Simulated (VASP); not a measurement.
# TlCrTe2 (P-3m1) in VASP: single point with PBEsol+U

Aim: the single point of TlCrTe2 with PBEsol+U.

All numbers are computed with VASP 6.6.1; they aren't measurements. Logs are shortened: lines on timing, memory, paths and dates and some standing lists are left out, and cuts for length are marked.

### 1 The cell of the first run

Symmetry: P-3m1, No. 164, trigonal system. The conventional cell has a = 4.110 Å, b = 4.110 Å, c = 7.949 Å, α = 90.00°, β = 90.00°, γ = 120.00°. Within 3.7 Å of Cr (site symmetry -3m) lie 6 Te at 2.78 Å. Within 3.7 Å of Te (site symmetry 3m) lie 3 Cr at 2.78 Å and 3 Tl at 3.46 Å. Within 4.5 Å of Tl (site symmetry -3m) lie 6 Te at 3.46 Å and 2 Cr at 3.97 Å and 6 Tl at 4.11 Å.

### 2 Single point, PBEsol+U, collinear spin, ferromagnetic start

Contents of INCAR:

```
PREC = Accurate
ENCUT = 520
EDIFF = 1E-6
ISMEAR = 0
SIGMA = 0.05
LREAL = False
LASPH = True
NELM = 150
ALGO = Normal
ISIF = 2
LWAVE = False
LCHARG = True
ISPIN = 2
MAGMOM = 3 0 0 0
LORBIT = 11
LMAXMIX = 4
LDAU = True
LDAUTYPE = 2
LDAUL = 2 -1 -1
LDAUU = 5 0 0
LDAUJ = 0 0 0
LDAUPRINT = 1
GGA = PS
LELF = True
LVHAR = True
NBANDS = 30
```

Contents of KPOINTS:

```
Automatic mesh
0
Gamma
  5 5 3
```

Contents of POSCAR:

```
TlCrTe2
1.0
    4.1098333800      0.0000000000      0.0000000000
   -2.0549166900      3.5592201100      0.0000000000
    0.0000000000      0.0000000000      7.9488841300
Cr Te Tl
1 2 1
Direct
    0.0000000000      0.0000000000      0.5000000000
    0.6666666667      0.3333333333      0.6833026200
    0.3333333333      0.6666666667      0.3166973800
    0.0000000000      0.0000000000      0.0000000000
```

Potentials or basis: VASP PAW PBE potentials, release 64 (Cr_pv, Te, Tl_d).

The run is started by

```
$ cat potpaw_PBE.64/Cr_pv/POTCAR potpaw_PBE.64/Te/POTCAR potpaw_PBE.64/Tl_d/POTCAR > POTCAR
$ mpirun -np 1 vasp_std > vasp.out
```

OUTCAR:

```text
PREC = Accurate
   ENCUT = 520
   EDIFF = 1E-6
   ISMEAR = 0
   LREAL = False
   LASPH = True
   NELM = 150
   ISIF = 2
   ISPIN = 2
   LORBIT = 11
   GGA = PS

 ion  position               nearest neighbor table
   1  0.000  0.000  0.500-   3 2.78   2 2.78   3 2.78   2 2.78   2 2.78   3 2.78
   2  0.667  0.333  0.683-   1 2.78   1 2.78   1 2.78   4 3.46   4 3.46   4 3.46
   3  0.333  0.667  0.317-   1 2.78   1 2.78   1 2.78   4 3.46   4 3.46   4 3.46
   4  0.000  0.000  0.000-   3 3.46   2 3.46   3 3.46   2 3.46   2 3.46   3 3.46

  LATTYP: Found a hexagonal cell.
 ALAT       =     4.1098333800
 C/A-ratio  =     1.9341134774

  Lattice vectors:

 A1 = (   4.1098333800,   0.0000000000,   0.0000000000)
 A2 = (  -2.0549166900,   3.5592201100,   0.0000000000)
 A3 = (   0.0000000000,   0.0000000000,   7.9488841300)

Analysis of symmetry for initial positions (statically):
=====================================================================
 Subroutine PRICEL returns:
 Original cell was already a primitive cell.

 Routine SETGRP: Setting up the symmetry group for a
 hexagonal supercell.

 Subroutine GETGRP returns: Found 12 space group operations
 (whereof 12 operations were pure point group operations)
 out of a pool of 24 trial point group operations.

The static configuration has the point symmetry D_3d.

Analysis of symmetry for dynamics (positions and initial velocities):
=====================================================================
 Subroutine PRICEL returns:
 Original cell was already a primitive cell.

 Routine SETGRP: Setting up the symmetry group for a
 hexagonal supercell.

 Subroutine GETGRP returns: Found 12 space group operations
 (whereof 12 operations were pure point group operations)
 out of a pool of 24 trial point group operations.

The dynamic configuration has the point symmetry D_3d.

Analysis of structural, dynamic, and magnetic symmetry:
=====================================================================
 Subroutine PRICEL returns:
 Original cell was already a primitive cell.

[... 169 lines left out ...]
  o =  0.5728  v =  0.5853  0.0000  0.0000  0.8108  0.0000  0.0000  0.0000  0.0000  0.0000  0.0000      0.0000  0.0000  0.0000  0.0000  0.0000  0.0000  0.0000  0.0000  0.0000  0.0000
  o =  0.9045  v =  0.0000  0.0000 -1.0000 -0.0000 -0.0000  0.0000  0.0000  0.0000  0.0000  0.0000      0.0000  0.0000  0.0000  0.0000  0.0000  0.0000  0.0000  0.0000  0.0000  0.0000
  o =  0.9066  v = -0.0000 -0.5853 -0.0000  0.0000  0.8108  0.0000  0.0000  0.0000  0.0000  0.0000      0.0000  0.0000  0.0000  0.0000  0.0000  0.0000  0.0000  0.0000  0.0000  0.0000
  o =  0.9066  v =  0.8108 -0.0000 -0.0000 -0.5853  0.0000  0.0000  0.0000  0.0000  0.0000  0.0000      0.0000  0.0000  0.0000  0.0000  0.0000  0.0000  0.0000  0.0000  0.0000  0.0000

 number of electron      37.0000006 magnetization       3.1520047

 Free energy of the ion-electron system (eV)
  ---------------------------------------------------
  ext. energy  EPLUGINS =         0.00000000
  ---------------------------------------------------
  free energy    TOTEN  =       -17.76605880 eV

  energy without entropy =      -17.76276287  energy(sigma->0) =      -17.76441084

 E-fermi :   5.7723     XC(G=0):  -9.6695

 val. band max:        5.7442328808   @ k =   0.0000   0.0000   0.3333
 cond. band min:       5.7827170975   @ k =   0.2000   0.0000   0.3333
 fundamental gap:      0.0384842167
 Fermi energy:         5.7723114956

 spin component 1

 k-point     1 :       0.0000    0.0000    0.0000
  band No.  band energies     occupation
      1     -38.3412      1.00000
      2     -38.3412      1.00000
      3     -38.3330      1.00000
      4      -6.3684      1.00000
      5      -5.5724      1.00000
      6      -5.5724      1.00000
[... 385 lines left out ...]
     29      13.2038      0.00000
     30      13.8251      0.00000
 Fermi energy:         5.7723114956

 spin component 2

 k-point     1 :       0.0000    0.0000    0.0000
  band No.  band energies     occupation
      1     -34.7371      1.00000
      2     -34.7371      1.00000
      3     -34.7110      1.00000
      4      -6.4586      1.00000
      5      -5.5854      1.00000
      6      -5.5854      1.00000
[... 385 lines left out ...]
     29      14.3176      0.00000
     30      14.8758      0.00000

------------------------ aborting loop because EDIFF is reached ----------------------------------------

  FORCE on cell =-STRESS in cart. coord.  units (eV):
  Direction    XX          YY          ZZ          XY          YZ          ZX
  --------------------------------------------------------------------------------------
  -------------------------------------------------------------------------------------
  Total        0.2915921      0.2915921     -0.9580997      0.0000000      0.0000000      0.0000000
  in kB        4.0179189      4.0179188    -13.2018879      0.0000000      0.0000000      0.0000000
  external PRESSURE =      -1.7220167 kB  Pullay stress =       0.0000000 kB

 VOLUME and BASIS-vectors are now :
 -----------------------------------------------------------------------------
  energy-cutoff  :      520.00
  volume of cell :      116.27
      direct lattice vectors                 reciprocal lattice vectors
     4.109833380  0.000000000  0.000000000     0.243318867  0.140480213  0.000000000
    -2.054916690  3.559220110  0.000000000     0.000000000  0.280960426  0.000000000
     0.000000000  0.000000000  7.948884130     0.000000000  0.000000000  0.125803821

 POSITION                                       TOTAL-FORCE (eV/Angst)
 -----------------------------------------------------------------------------------
      0.00000      0.00000      3.97444        -0.000000      0.000000      0.000000
      2.05492      1.18641      5.43149         0.000000     -0.000000      0.331650
     -0.00000      2.37281      2.51739         0.000000      0.000000     -0.331650
      0.00000      0.00000      0.00000        -0.000000      0.000000      0.000000
 -----------------------------------------------------------------------------------
    total drift:                                0.000000     -0.000000      0.000000

  FREE ENERGIE OF THE ION-ELECTRON SYSTEM (eV)
  ---------------------------------------------------
  free  energy   TOTEN  =       -17.7660588007 eV

  energy  without entropy=      -17.7627628741  energy(sigma->0) =      -17.76441084

 total charge

# of ion       s       p       d       tot
------------------------------------------
    1        0.249   6.211   4.089  10.549
    2        1.369   2.016   0.027   3.412
    3        1.369   2.016   0.027   3.412
    4        1.252   0.223   9.657  11.132
--------------------------------------------------
tot          4.238  10.467  13.800  28.505

 magnetization (x)

# of ion       s       p       d       tot
------------------------------------------
    1        0.044   0.044   3.602   3.691
    2       -0.009  -0.227   0.007  -0.230
    3       -0.009  -0.227   0.007  -0.230
    4       -0.020  -0.010  -0.004  -0.034
--------------------------------------------------
tot          0.005  -0.419   3.612   3.198
```

OSZICAR:

```text
N       E                     dE             d eps       ncg     rms          rms(c)
DAV:   1     0.231839638977E+03    0.23184E+03   -0.17911E+04  1592   0.111E+03
DAV:   2    -0.509871890613E+01   -0.23694E+03   -0.22704E+03  1512   0.270E+02
DAV:   3    -0.169835919672E+02   -0.11885E+02   -0.11680E+02  1740   0.593E+01
DAV:   4    -0.172102038948E+02   -0.22661E+00   -0.22640E+00  1790   0.784E+00
DAV:   5    -0.172147779617E+02   -0.45741E-02   -0.45738E-02  2020   0.105E+00    0.118E+01
DAV:   6    -0.195318881699E+02   -0.23171E+01   -0.31841E+01  1566   0.309E+01    0.191E+01
DAV:   7    -0.176104623951E+02    0.19214E+01   -0.76386E+00  1658   0.229E+01    0.547E+00
DAV:   8    -0.177344259388E+02   -0.12396E+00   -0.57032E-01  1706   0.362E+00    0.275E+00
DAV:   9    -0.177552075720E+02   -0.20782E-01   -0.19282E-01  1800   0.225E+00    0.134E+00
DAV:  10    -0.177593012993E+02   -0.40937E-02   -0.50174E-02  1716   0.133E+00    0.777E-01
DAV:  11    -0.177692055363E+02   -0.99042E-02   -0.22838E-02  1794   0.625E-01    0.739E-01
DAV:  12    -0.177658886274E+02    0.33169E-02   -0.11196E-02  1834   0.871E-01    0.340E-01
DAV:  13    -0.177657849800E+02    0.10365E-03   -0.67066E-03  1768   0.369E-01    0.110E-01
DAV:  14    -0.177660207363E+02   -0.23576E-03   -0.12439E-03  1750   0.225E-01    0.536E-02
DAV:  15    -0.177660515940E+02   -0.30858E-04   -0.65460E-05  1658   0.663E-02    0.185E-02
DAV:  16    -0.177660568347E+02   -0.52407E-05   -0.10902E-05  1664   0.160E-02    0.751E-03
DAV:  17    -0.177660582494E+02   -0.14147E-05   -0.12126E-06  1314   0.726E-03    0.508E-03
DAV:  18    -0.177660588007E+02   -0.55130E-06   -0.11139E-06  1356   0.871E-03
   1 F= -.17766059E+02 E0= -.17764411E+02  d E =-.329593E-02  mag=     3.1518
```

stdout:

```text
POSCAR found type information on POSCAR CrTeTl
 POSCAR found :  3 types and       4 ions
 scaLAPACK will be used
 -----------------------------------------------------------------------------
|                                                                             |
|                                                                             |
|     You enforced a specific xc type in the INCAR file but a different       |
|     I HOPE YOU KNOW WHAT YOU ARE DOING!                                     |
|                                                                             |
 -----------------------------------------------------------------------------

 LDA part: xc-table for (Slater+PW92), standard interpolation
 POSCAR, INCAR and KPOINTS ok, starting setup
 FFT: planning ... GRIDC
 FFT: planning ... GRID_SOFT
 FFT: planning ... GRID
 WAVECAR not read
 entering main loop
```

Run time: 85 s. Hardware: 1 thread of Intel Xeon 6975P-C, shared host; peak memory 0.32 GiB.

What came out:

```yaml
Free_energy: -17.7661 eV
Pressure: -0.2 GPa
Largest_force: 0.332 eV/Å
Net_moment: 3.15 μB per cell
Site_moments: Cr +3.69; Te -0.23; Tl -0.03 μB
Valence_electrons_inside_the_program's_atomic_spheres: Cr 10.55; Te 3.41; Tl 11.13
```

Forces in eV/Å, atoms in the order of the input:
```
Cr   0.000  0.000  0.000
Te   0.000  0.000  0.332
Te   0.000  0.000 -0.332
Tl   0.000  0.000  0.000
```

Levels at points of the mesh, in eV from the Fermi level:
Spin up:
| k point | band 17 | band 18 | band 19 | band 20 | band 21 | band 22 | band 23 | band 24 |
| --- | --- | --- | --- | --- | --- | --- | --- | --- |
| (0.00, 0.00, 0.00) | -1.46 | -1.43 | -0.10 | -0.10 | 1.51 | 1.51 | 3.44 | 5.03 |
Spin down:
```csv
k point,band 13,band 14,band 15,band 16,band 17,band 18,band 19,band 20,band 21,band 22
"(0.00, 0.00, 0.00)",-1.62,-1.47,-1.47,-0.23,-0.23,3.23,3.23,3.26,3.64,4.59
```

Eigenvalues of the final occupation matrices:
| site | spin | trace | eigenvalues |
| --- | --- | --- | --- |
| site 1 d | 1 | 3.86 | 0.57 0.57 0.90 0.91 0.91 |
| site 1 d | 2 | 0.25 | 0.01 0.02 0.02 0.10 0.10 |

Caveat: the PAW data sets were made with another functional, which shifts forces and pressure a little; spin-orbit coupling is left out, which moves the levels of the heavy elements; a cell with one magnetic atom can't hold antiferromagnetic order, which such compounds often take; the U is typed as a test and isn't derived for this compound.
